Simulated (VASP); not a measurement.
# Ba2MgMoO6 (Ba2MgMoO6 (Fm-3m)) (Fm-3m) in VASP: single point with PBEsol

Aim: the single point of Ba2MgMoO6 (Ba2MgMoO6 (Fm-3m)) with PBEsol.

Everything below comes from runs of VASP 6.6.1. Logs are shortened: lines on timing, memory, paths and dates and some standing lists are left out, and cuts for length are marked.

## Step 1: The cell of the first run

The structure is cubic, space group Fm-3m (No. 225). The conventional cell has a = 8.052 Å, b = 8.052 Å, c = 8.052 Å, α = 90.00°, β = 90.00°, γ = 90.00°. Ba (site symmetry -43m) has 12 O at 2.85 Å and 4 Mg at 3.49 Å and 4 Mo at 3.49 Å within 3.8 Å. Mg (site symmetry m-3m) has 6 O at 2.10 Å within 2.8 Å. Within 2.6 Å of Mo (site symmetry m-3m) lie 6 O at 1.92 Å. Within 2.6 Å of O (site symmetry 4mm) lie 1 Mo at 1.92 Å and 1 Mg at 2.10 Å.

## Step 2: Single point, PBEsol

File INCAR:

```
SYSTEM = Ba2MgMoO6
ALGO = Normal
EDIFF = 1E-6
ENCUT = 520
GGA = PS
ISIF = 2
ISMEAR = -1
LASPH = .TRUE.
LCHARG = .FALSE.
LREAL = .FALSE.
LWAVE = .FALSE.
NBANDS = 47
NELM = 80
PREC = Accurate
SIGMA = 0.01
```

File KPOINTS:

```
k-points
0
G
  6 6 6
  0 0 0
```

File POSCAR:

```
Ba2MgMoO6
1.0
    0.0000000000      4.0259082368      4.0259082368
    4.0259082368      0.0000000000      4.0259082368
    4.0259082368      4.0259082368      0.0000000000
Ba Mg Mo O
2 1 1 6
Direct
    0.2500000000      0.2500000000      0.2500000000
    0.7500000000      0.7500000000      0.7500000000
    0.5000000000      0.5000000000      0.5000000000
    0.0000000000      0.0000000000      0.0000000000
    0.7611087844      0.2388912156      0.2388912156
    0.2388912156      0.7611087844      0.7611087844
    0.2388912156      0.7611087844      0.2388912156
    0.7611087844      0.2388912156      0.7611087844
    0.2388912156      0.2388912156      0.7611087844
    0.7611087844      0.7611087844      0.2388912156
```

Potentials or basis: VASP PAW PBE potentials, release 64 (Ba_sv, Mg, Mo_sv, O).

Launch:

```console
$ cat potpaw_PBE.64/Ba_sv/POTCAR potpaw_PBE.64/Mg/POTCAR potpaw_PBE.64/Mo_sv/POTCAR potpaw_PBE.64/O/POTCAR > POTCAR
$ mpirun -np 1 vasp_std > vasp.out
```

OUTCAR:

```text
SYSTEM = Ba2MgMoO6
   EDIFF = 1E-6
   ENCUT = 520
   GGA = PS
   ISIF = 2
   ISMEAR = -1
   LASPH = .TRUE.
   LREAL = .FALSE.
   NELM = 80
   PREC = Accurate

 ion  position               nearest neighbor table
   1  0.250  0.250  0.250-   5 2.85   8 2.85  10 2.85   6 2.85   7 2.85  10 2.85   6 2.85   8 2.85
                             9 2.85   5 2.85   7 2.85   9 2.85   4 3.49   3 3.49   4 3.49   4 3.49
   2  0.750  0.750  0.750-   6 2.85   8 2.85  10 2.85   5 2.85   7 2.85  10 2.85   5 2.85   8 2.85
                             9 2.85   6 2.85   7 2.85   9 2.85   3 3.49   4 3.49   3 3.49   3 3.49
   3  0.500  0.500  0.500-   5 2.10   6 2.10   7 2.10   8 2.10   9 2.10  10 2.10   1 3.49   2 3.49
                             1 3.49   1 3.49   1 3.49   2 3.49   2 3.49   2 3.49
   4  0.000  0.000  0.000-   5 1.92   6 1.92   7 1.92   8 1.92   9 1.92  10 1.92   1 3.49   2 3.49
                             2 3.49   2 3.49   2 3.49   1 3.49   1 3.49   1 3.49
   5  0.761  0.239  0.239-   4 1.92   3 2.10   1 2.85   2 2.85   2 2.85   1 2.85
   6  0.239  0.761  0.761-   4 1.92   3 2.10   2 2.85   2 2.85   1 2.85   1 2.85
   7  0.239  0.761  0.239-   4 1.92   3 2.10   1 2.85   2 2.85   2 2.85   1 2.85
   8  0.761  0.239  0.761-   4 1.92   3 2.10   2 2.85   2 2.85   1 2.85   1 2.85
   9  0.239  0.239  0.761-   4 1.92   3 2.10   1 2.85   2 2.85   2 2.85   1 2.85
  10  0.761  0.761  0.239-   4 1.92   3 2.10   2 2.85   2 2.85   1 2.85   1 2.85

  LATTYP: Found a face centered cubic cell.
 ALAT       =     8.0518164736

  Lattice vectors:

 A1 = (   0.0000000000,   4.0259082368,   4.0259082368)
 A2 = (   4.0259082368,   0.0000000000,   4.0259082368)
 A3 = (   4.0259082368,   4.0259082368,   0.0000000000)

Analysis of symmetry for initial positions (statically):
=====================================================================
 Subroutine PRICEL returns:
 Original cell was already a primitive cell.

 Routine SETGRP: Setting up the symmetry group for a
 face centered cubic supercell.

 Subroutine GETGRP returns: Found 48 space group operations
 (whereof 48 operations were pure point group operations)
 out of a pool of 48 trial point group operations.

The static configuration has the point symmetry O_h .

Analysis of symmetry for dynamics (positions and initial velocities):
=====================================================================
 Subroutine PRICEL returns:
 Original cell was already a primitive cell.

 Routine SETGRP: Setting up the symmetry group for a
 face centered cubic supercell.

 Subroutine GETGRP returns: Found 48 space group operations
[... 119 lines left out ...]
   TEBEG  =    0.0;   TEEND  =   0.0 temperature during run
   PSTRESS=    0.0 pullay stress
   NELECT =      72.0000    total number of electrons
   NUPDOWN=      -1.0000    fix difference up-down
   EMIN   =  10.00;   EMAX   =-10.00  energy-range for DOS
   EFERMI =   0.00;   METHOD = LEGACY
   ISMEAR =    -1;   SIGMA  =   0.01  broadening in eV -4-tet -1-fermi 0-gaus
   EFERMI_NEDOS =   21; number of points for ismear=-14 and -15
   IALGO  =     38    algorithm
   IMIX   =      4    mixing-type and parameters
     AMIX     =   0.40;   BMIX     =  1.00
     AMIX_MAG =   1.60;   BMIX_MAG =  1.00
  volume/ion in A,a.u.               =      13.05        88.07
  Fermi-wavevector in a.u.,A,eV,Ry     =   1.342698  2.537332 24.529112  1.802839
  Thomas-Fermi vector in A             =   2.470831
   LORBIT       =      0    0 simple, 1 ext, 2 COOP (PROOUT), +10 PAW based schemes
   GGA     = PS    functional components
   LHFCALC =     F    Hartree Fock is set to
   AEXX    =    0.0000 exact exchange contribution
   IVDW    =     0    specifies the selected vdW correction
   LEPSILON=     F    determine dielectric tensor
   LRPA    =     F    only Hartree local field effects (RPA)
 non-spin polarized calculation
  energy-cutoff  :      520.00
  volume of cell :      130.50
 maximum number of plane-waves:      3545
   NGX = 21   NGY = 21   NGZ = 21

 number of electron      72.0000011 magnetization

 Free energy of the ion-electron system (eV)
  ---------------------------------------------------
  ext. energy  EPLUGINS =         0.00000000
  ---------------------------------------------------
  free energy    TOTEN  =       -76.09982143 eV

  energy without entropy =      -76.09982143  energy(sigma->0) =      -76.09982143

 E-fermi :   3.4671     XC(G=0): -11.2702

 val. band max:        3.2677767420   @ k =   0.0000   0.0000   0.0000
 cond. band min:       5.4050805898   @ k =   0.5000   0.5000   0.0000
 fundamental gap:      2.1373038478
 Fermi energy:         3.4670508931

 k-point     1 :       0.0000    0.0000    0.0000
  band No.  band energies     occupation
      1     -58.2354      2.00000
      2     -32.4131      2.00000
      3     -32.4131      2.00000
      4     -32.4131      2.00000
      5     -21.6501      2.00000
      6     -21.4043      2.00000
[... 789 lines left out ...]
     46      11.5357      0.00000
     47      12.1907      0.00000

------------------------ aborting loop because EDIFF is reached ----------------------------------------

  FORCE on cell =-STRESS in cart. coord.  units (eV):
  Direction    XX          YY          ZZ          XY          YZ          ZX
  --------------------------------------------------------------------------------------
  -------------------------------------------------------------------------------------
  Total        1.1794810      1.1794810      1.1794810     -0.0000000     -0.0000000     -0.0000000
  in kB       14.4803791     14.4803791     14.4803791     -0.0000000     -0.0000000     -0.0000000
  external PRESSURE =      14.4803791 kB  Pullay stress =       0.0000000 kB

 VOLUME and BASIS-vectors are now :
 -----------------------------------------------------------------------------
  energy-cutoff  :      520.00
  volume of cell :      130.50
      direct lattice vectors                 reciprocal lattice vectors
     0.000000000  4.025908237  4.025908237    -0.124195578  0.124195578  0.124195578
     4.025908237  0.000000000  4.025908237     0.124195578 -0.124195578  0.124195578
     4.025908237  4.025908237  0.000000000     0.124195578  0.124195578 -0.124195578

 POSITION                                       TOTAL-FORCE (eV/Angst)
 -----------------------------------------------------------------------------------
      2.01295      2.01295      2.01295        -0.000000     -0.000000      0.000000
      6.03886      6.03886      6.03886         0.000000     -0.000000     -0.000000
      4.02591      4.02591      4.02591         0.000000      0.000000      0.000000
      0.00000      0.00000      0.00000         0.000000      0.000000     -0.000000
      1.92351      4.02591      4.02591         0.062697      0.000000      0.000000
      6.12831      4.02591      4.02591        -0.062697      0.000000      0.000000
      4.02591      1.92351      4.02591         0.000000      0.062697      0.000000
      4.02591      6.12831      4.02591         0.000000     -0.062697      0.000000
      4.02591      4.02591      1.92351         0.000000      0.000000      0.062697
      4.02591      4.02591      6.12831         0.000000      0.000000     -0.062697
 -----------------------------------------------------------------------------------
    total drift:                                0.000000      0.000000      0.000000

  FREE ENERGIE OF THE ION-ELECTRON SYSTEM (eV)
  ---------------------------------------------------
  free  energy   TOTEN  =       -76.0998214260 eV

  energy  without entropy=      -76.0998214260  energy(sigma->0) =      -76.09982143
```

OSZICAR:

```text
N       E                     dE             d eps       ncg     rms          rms(c)
DAV:   1     0.524121956834E+03    0.52412E+03   -0.38711E+04  1504   0.148E+03
DAV:   2    -0.569150385544E+02   -0.58104E+03   -0.56435E+03  1936   0.354E+02
DAV:   3    -0.896935833215E+02   -0.32779E+02   -0.32610E+02  1785   0.867E+01
DAV:   4    -0.908212709505E+02   -0.11277E+01   -0.11265E+01  2342   0.120E+01
DAV:   5    -0.908296721265E+02   -0.84012E-02   -0.84000E-02  1821   0.111E+00    0.561E+01
DAV:   6    -0.773068446579E+02    0.13523E+02   -0.85161E+01  1700   0.445E+01    0.123E+01
DAV:   7    -0.764984158219E+02    0.80843E+00   -0.14177E+01  1750   0.201E+01    0.125E+01
DAV:   8    -0.761213729813E+02    0.37704E+00   -0.11315E+00  1802   0.609E+00    0.287E+00
DAV:   9    -0.761058458339E+02    0.15527E-01   -0.10011E-01  1936   0.161E+00    0.130E+00
DAV:  10    -0.761005960049E+02    0.52498E-02   -0.28069E-02  1883   0.113E+00    0.335E-01
DAV:  11    -0.760998413246E+02    0.75468E-03   -0.38802E-03  1791   0.383E-01    0.660E-02
DAV:  12    -0.760998257346E+02    0.15590E-04   -0.38892E-04  1873   0.999E-02    0.337E-02
DAV:  13    -0.760998207960E+02    0.49386E-05   -0.55420E-05  1835   0.503E-02    0.557E-03
DAV:  14    -0.760998214260E+02   -0.62997E-06   -0.80620E-06  1812   0.129E-02
   1 F= -.76099821E+02 E0= -.76099821E+02  d E =-.158627E-10
```

Wall time 1.8 min (1 thread of Intel Xeon Platinum 8259CL at 2.50GHz (Skylake/Cascade Lake), shared host); peak memory 0.31 GiB.

Results:

```
Free energy            : -76.0998 eV
Pressure               : 1.4 GPa
Largest force          : 0.063 eV/Å
Band gap on the k mesh : 2.14 eV, indirect (least direct gap 2.23 eV)
```

Forces in eV/Å, atoms in the order of the input:
```
Ba   0.000  0.000  0.000
Ba   0.000  0.000  0.000
Mg   0.000  0.000  0.000
Mo   0.000  0.000  0.000
O    0.063  0.000  0.000
O   -0.063  0.000  0.000
O    0.000  0.063  0.000
O    0.000 -0.063  0.000
O    0.000  0.000  0.063
O    0.000  0.000 -0.063
```

Levels at points of the mesh, in eV from the valence-band top:
```csv
k point,band 32,band 33,band 34,band 35,band 36,band 37,band 38,band 39,band 40,band 41
"(0.00, 0.00, 0.00)",-0.32,-0.32,0.00,0.00,0.00,2.52,2.52,2.52,4.84,4.84
"(0.50, 0.00, 0.00)",-0.65,-0.65,-0.56,-0.56,-0.42,2.69,2.80,2.80,7.02,7.02
"(0.50, 0.50, 0.00)",-0.99,-0.99,-0.81,-0.81,-0.09,2.14,3.25,3.25,5.78,6.85
```

Caveat: the PAW data sets were made with another functional, which shifts forces and pressure a little; spin-orbit coupling is left out, which moves the levels of the heavy elements. Expect the measured gap to be larger: semilocal functionals such as PBEsol lack the derivative discontinuity.
